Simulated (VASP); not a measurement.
# SiC2N4 (P1) in VASP: notebook

SiC2N4 is run at these levels: PBEsol; tasks: single point.

All numbers are computed with VASP 6.6.1; they aren't measurements. Logs are shortened: lines on timing, memory, paths and dates and some standing lists are left out, and cuts for length are marked.

## 1. The cell of the first run

The typed cell holds 28 atoms: a = 9.615 Å, b = 9.615 Å, c = 9.615 Å, α = 60.00°, β = 60.00°, γ = 60.00°.

## 2. Single point, PBEsol

INCAR reads:

```
PREC     = Accurate       # precision mode
ENCUT    = 520            # plane-wave cutoff, eV
EDIFF    = 1E-6           # SCF threshold, eV
ISMEAR   = -1             # smearing method
SIGMA    = 0.1034         # smearing width, eV
LREAL    = Auto         
LASPH    = True           # aspherical terms in the spheres
NELM     = 80             # most SCF steps
ALGO     = Normal         # electronic algorithm
ISIF     = 2              # what is computed and relaxed
LWAVE    = False          # write WAVECAR
LCHARG   = True           # write CHGCAR
GGA      = PS             # functional
LELF     = True           # ELF
LVHAR    = True         
NBANDS   = 84             # bands
```

KPOINTS reads:

```
Automatic mesh
0
Gamma
  2 2 2
  0.5 0.5 0.5
```

POSCAR reads:

```
SiC2N4
1.0
   -6.7991207829      6.7991207829      0.0000000000
    0.0000000000      6.7991207829     -6.7991207829
   -6.7991207829      0.0000000000     -6.7991207829
Si C N
4 8 16
Direct
   -0.0320941497      0.0883893696      0.0015449056
    0.6159089732      0.4803590941      0.3832274177
    0.7339060681      0.8391533526      0.7225913698
    0.4060426470      0.2147065844      0.1307610246
    0.8957808214      0.9189277849      0.3451277121
    0.5087876228      0.3451630843      0.7843211895
    0.3369583470      0.9673525019      0.8541062419
    0.9802048254      0.3287392696      0.2876430736
    0.8503360485      0.4650307887      0.8533036381
    0.4670634780      0.8501157995      0.2781821445
    0.8768919086      0.9652815724      0.8305041461
    0.4794375044      0.3573406882      0.2753893569
    0.9351914318      0.9494373914      0.1961891166
    0.5479079015      0.4074725378      0.6347757508
    0.5049863224      0.9191497253      0.7888208154
    0.1314226543      0.3020813375      0.2034056379
    0.8960043062      0.3068285690      0.9134875962
    0.5396012392      0.6986445971      0.2992075101
    0.8010549708      0.9148267399      0.7998693763
    0.4400913141      0.2944057127      0.2208435543
    0.1863240175      0.9940443354      0.9299064838
    0.8181913041      0.3531005812      0.3696541921
    0.8239610207      0.8774966191      0.4935430046
    0.4641295692      0.2635042173     -0.0688644922
    0.9461316699      0.9942783363      0.8829682089
    0.5160357658      0.4075993924      0.3458553797
    0.7974389150      0.6190461435      0.7938094751
    0.4572223526     -0.0097662627      0.2252429467
```

Potentials or basis: VASP PAW PBE potentials, release 64 (Si, C, N).

Launch:

```bash
$ cat potpaw_PBE.64/Si/POTCAR potpaw_PBE.64/C/POTCAR potpaw_PBE.64/N/POTCAR > POTCAR
$ mpirun -np 1 vasp_std > vasp.out
```

OUTCAR:

```text
PREC = Accurate
   ENCUT = 520
   EDIFF = 1E-6
   ISMEAR = -1
   LREAL = Auto
   LASPH = True
   NELM = 80
   ISIF = 2
   GGA = PS

 ion  position               nearest neighbor table
   1  0.968  0.088  0.002-  13 1.65  17 1.72  21 1.73  25 1.90
   2  0.616  0.480  0.383-  26 1.68  22 1.68  18 1.72  14 1.99
   3  0.734  0.839  0.723-  19 1.73  27 1.73  15 1.80  23 1.83
   4  0.406  0.215  0.131-  24 1.58  20 1.63  28 1.77  16 2.17
   5  0.896  0.919  0.345-  23 1.18  13 1.20
   6  0.509  0.345  0.784-  14 1.18  24 1.19
   7  0.337  0.967  0.854-  21 1.21  15 1.32
   8  0.980  0.329  0.288-  16 1.22  22 1.30
   9  0.850  0.465  0.853-  27 1.21  17 1.24
  10  0.467  0.850  0.278-  28 1.15  18 1.22
[... 16 lines left out ...]
  27  0.797  0.619  0.794-   9 1.21   3 1.73
  28  0.457  0.990  0.225-  10 1.15   4 1.77

  LATTYP: Found a face centered cubic cell.
 ALAT       =    13.5982415658

  Lattice vectors:

 A1 = (  -6.7991207829,   6.7991207829,   0.0000000000)
 A2 = (   0.0000000000,   6.7991207829,  -6.7991207829)
 A3 = (  -6.7991207829,   0.0000000000,  -6.7991207829)

Analysis of symmetry for initial positions (statically):
=====================================================================
 Subroutine PRICEL returns:
 Original cell was already a primitive cell.

 Routine SETGRP: Setting up the symmetry group for a
 face centered cubic supercell.

 Subroutine GETGRP returns: Found  1 space group operations
 (whereof  1 operations were pure point group operations)
 out of a pool of 48 trial point group operations.

The static configuration has the point symmetry C_1 .

Analysis of symmetry for dynamics (positions and initial velocities):
=====================================================================
 Subroutine PRICEL returns:
 Original cell was already a primitive cell.

 Routine SETGRP: Setting up the symmetry group for a
 face centered cubic supercell.

 Subroutine GETGRP returns: Found  1 space group operations
 (whereof  1 operations were pure point group operations)
 out of a pool of 48 trial point group operations.

The dynamic configuration has the point symmetry C_1 .

 Subroutine INISYM returns: Found  1 space group operations
 (whereof  1 operations are pure point group operations),
 and found     1 'primitive' translations

[... 140 lines left out ...]
   NSW    =      0    number of steps for IOM
   IBRION =     -1    ionic relax: 0-MD 1-quasi-New 2-CG
   NFREE  =      0    steps in history (QN), initial steepest desc. (CG)
   ISIF   =      2    stress and relaxation
   ISYM   =      2    0-nonsym 1-usesym 2-fastsym
   POTIM  = 0.5000    time-step for ionic-motion
   TEBEG  =    0.0;   TEEND  =   0.0 temperature during run
   PSTRESS=    0.0 pullay stress
   NELECT =     128.0000    total number of electrons
   NUPDOWN=      -1.0000    fix difference up-down
   EMIN   =  10.00;   EMAX   =-10.00  energy-range for DOS
   EFERMI =   0.00;   METHOD = LEGACY
   ISMEAR =    -1;   SIGMA  =   0.10  broadening in eV -4-tet -1-fermi 0-gaus
   EFERMI_NEDOS =   21; number of points for ismear=-14 and -15
   IALGO  =     38    algorithm
   IMIX   =      4    mixing-type and parameters
     AMIX     =   0.40;   BMIX     =  1.00
     AMIX_MAG =   1.60;   BMIX_MAG =  1.00
  volume/ion in A,a.u.               =      22.45       151.50
  Fermi-wavevector in a.u.,A,eV,Ry     =   0.963124  1.820040 12.620863  0.927607
  Thomas-Fermi vector in A             =   2.092642
   LORBIT       =      0    0 simple, 1 ext, 2 COOP (PROOUT), +10 PAW based schemes
   GGA     = PS    functional components
   LHFCALC =     F    Hartree Fock is set to
   AEXX    =    0.0000 exact exchange contribution
   IVDW    =     0    specifies the selected vdW correction
   LEPSILON=     F    determine dielectric tensor
   LRPA    =     F    only Hartree local field effects (RPA)
 non-spin polarized calculation
  energy-cutoff  :      520.00
  volume of cell :      628.62
 maximum number of plane-waves:     16929
   NGX = 35   NGY = 35   NGZ = 35

 number of electron     128.0000000 magnetization

 Free energy of the ion-electron system (eV)
  ---------------------------------------------------
  ext. energy  EPLUGINS =         0.00000000
  ---------------------------------------------------
  free energy    TOTEN  =      -237.39329875 eV

  energy without entropy =     -237.39329766  energy(sigma->0) =     -237.39329820

 E-fermi :  -0.2633     XC(G=0):  -6.1809

 val. band max:       -1.7728022009   @ k =   0.0000   0.2500   0.0000
 cond. band min:       1.1902541790   @ k =   0.2500   0.0000   0.0000
 fundamental gap:      2.9630563799
 Fermi energy:        -0.2633179585

 k-point     1 :       0.2500    0.2500    0.2500
  band No.  band energies     occupation
      1     -20.5633      2.00000
      2     -20.4821      2.00000
      3     -20.3620      2.00000
      4     -20.1151      2.00000
      5     -20.0375      2.00000
      6     -19.4933      2.00000
[... 1253 lines left out ...]
     75       3.5537      0.00000
     76       3.6703      0.00000
 [bands above 76 left out]

------------------------ aborting loop because EDIFF is reached ----------------------------------------

  FORCE on cell =-STRESS in cart. coord.  units (eV):
  Direction    XX          YY          ZZ          XY          YZ          ZX
  --------------------------------------------------------------------------------------
  -------------------------------------------------------------------------------------
  Total      -19.0671610    -11.8651166    -19.2348418     14.7460339     -0.1136533     10.0797742
  in kB      -48.5968760    -30.2408732    -49.0242476     37.5835280     -0.2896705     25.6905335
  external PRESSURE =     -42.6206656 kB  Pullay stress =       0.0000000 kB

 VOLUME and BASIS-vectors are now :
 -----------------------------------------------------------------------------
  energy-cutoff  :      520.00
  volume of cell :      628.62
      direct lattice vectors                 reciprocal lattice vectors
    -6.799120783  6.799120783  0.000000000    -0.073538920  0.073538920  0.073538920
     0.000000000  6.799120783 -6.799120783     0.073538920  0.073538920 -0.073538920
    -6.799120783  0.000000000 -6.799120783    -0.073538920 -0.073538920 -0.073538920

 POSITION                                       TOTAL-FORCE (eV/Angst)
 -----------------------------------------------------------------------------------
     -6.59141      7.18188     -0.61147         1.817831      0.704806      4.052028
     -6.79325      7.45366     -5.87163        -2.234712     -0.357887     -2.437652
     -9.90290     10.69542    -10.61849         1.343480     -0.113157     -0.775080
     -3.64979      4.22055     -2.34888         0.425548     -4.942940     -0.770685
     -8.43709     12.33842     -8.59447         0.272448     -1.415310     -1.104011
     -8.79200      5.80611     -7.67950         2.679862      1.880937      2.074001
[... 20 lines left out ...]
    -10.81909      9.63085     -9.60618        -0.499102     -0.048783     -0.017421
     -4.64016      9.84143     -8.26417         4.383008      5.914993     -5.750474
 -----------------------------------------------------------------------------------
    total drift:                               -0.004437     -0.002984     -0.001200

  FREE ENERGIE OF THE ION-ELECTRON SYSTEM (eV)
  ---------------------------------------------------
  free  energy   TOTEN  =      -237.3932987489 eV

  energy  without entropy=     -237.3932976586  energy(sigma->0) =     -237.39329820
```

OSZICAR:

```text
N       E                     dE             d eps       ncg     rms          rms(c)
DAV:   1     0.914844871811E+03    0.91484E+03   -0.56705E+04  2712   0.128E+03
DAV:   2    -0.134760032077E+03   -0.10496E+04   -0.10196E+04  3596   0.303E+02
DAV:   3    -0.260736726502E+03   -0.12598E+03   -0.12501E+03  3200   0.111E+02
DAV:   4    -0.264288062370E+03   -0.35513E+01   -0.35263E+01  3376   0.211E+01
DAV:   5    -0.264400127385E+03   -0.11207E+00   -0.11168E+00  3488   0.331E+00    0.344E+01
DAV:   6    -0.239415449183E+03    0.24985E+02   -0.79174E+01  3136   0.267E+01    0.165E+01
DAV:   7    -0.237765005730E+03    0.16504E+01   -0.59883E+00  3584   0.834E+00    0.870E+00
DAV:   8    -0.237386668635E+03    0.37834E+00   -0.13375E+00  3400   0.412E+00    0.274E+00
DAV:   9    -0.237372263595E+03    0.14405E-01   -0.13370E-01  3448   0.153E+00    0.914E-01
DAV:  10    -0.237383710637E+03   -0.11447E-01   -0.23677E-02  3256   0.586E-01    0.433E-01
DAV:  11    -0.237390460383E+03   -0.67497E-02   -0.47066E-03  3288   0.318E-01    0.154E-01
DAV:  12    -0.237392789520E+03   -0.23291E-02   -0.17515E-03  3064   0.185E-01    0.683E-02
DAV:  13    -0.237393308518E+03   -0.51900E-03   -0.93265E-04  3152   0.116E-01    0.405E-02
DAV:  14    -0.237393307027E+03    0.14909E-05   -0.18022E-04  3392   0.612E-02    0.190E-02
DAV:  15    -0.237393298007E+03    0.90203E-05   -0.38245E-05  3136   0.251E-02    0.963E-03
DAV:  16    -0.237393298749E+03   -0.74238E-06   -0.82320E-06  3320   0.108E-02
   1 F= -.23739330E+03 E0= -.23739330E+03  d E =-.109031E-05
```

stdout:

```text
POSCAR found type information on POSCAR SiC N
 POSCAR found :  3 types and      28 ions
 scaLAPACK will be used
 -----------------------------------------------------------------------------
|                                                                             |
|                                                                             |
|     You enforced a specific xc type in the INCAR file but a different       |
|     I HOPE YOU KNOW WHAT YOU ARE DOING!                                     |
|                                                                             |
 -----------------------------------------------------------------------------

 LDA part: xc-table for (Slater+PW92), standard interpolation
 POSCAR, INCAR and KPOINTS ok, starting setup
 FFT: planning ... GRIDC
 FFT: planning ... GRID_SOFT
 FFT: planning ... GRID
 WAVECAR not read
 entering main loop
```

Run time: 19 min. Hardware: 1 thread of Intel Xeon 6975P-C (Granite Rapids), shared host; peak memory 1 GiB.

What came out:

```
Free energy            : -237.3933 eV
Pressure               : -4.3 GPa
Largest force          : 9.342 eV/Å
Band gap on the k mesh : 2.96 eV (least direct gap 3.02 eV)
```

Forces on the atoms (eV/Å):
```
Si   1.818  0.705  4.052
Si  -2.235 -0.358 -2.438
Si   1.343 -0.113 -0.775
Si   0.426 -4.943 -0.771
C    0.272 -1.415 -1.104
C    2.680  1.881  2.074
C   -3.958  3.795  3.625
C    0.921 -0.476 -0.200
C   -0.434 -0.924  0.327
C   -3.338 -2.651  4.299
C    0.964 -2.254  0.702
C   -1.470  0.274 -1.060
N    1.808  1.611  0.957
N    2.899  2.268  1.615
N    1.870 -2.105 -1.950
N   -0.992 -0.256 -0.295
N   -0.250 -0.037 -0.407
N   -1.501 -2.390  1.288
N    0.456  0.273  0.830
N   -1.445  1.746 -1.926
N    0.196  1.369 -0.253
N   -0.627  2.785  1.813
N   -2.980 -2.067 -3.597
N   -2.111 -1.842 -1.211
N   -0.629  1.222 -2.405
N    2.432 -1.965  2.578
N   -0.499 -0.049 -0.017
N    4.383  5.915 -5.750
```

Caveat: the cell stands under tension; the atoms stand as in a frame of molecular dynamics; the PAW data sets were made with another functional, which shifts forces and pressure a little; a shifted mesh leaves out Γ, where band edges can lie. A k mesh can miss the band edges.

(Continued in part 2 of 2.)
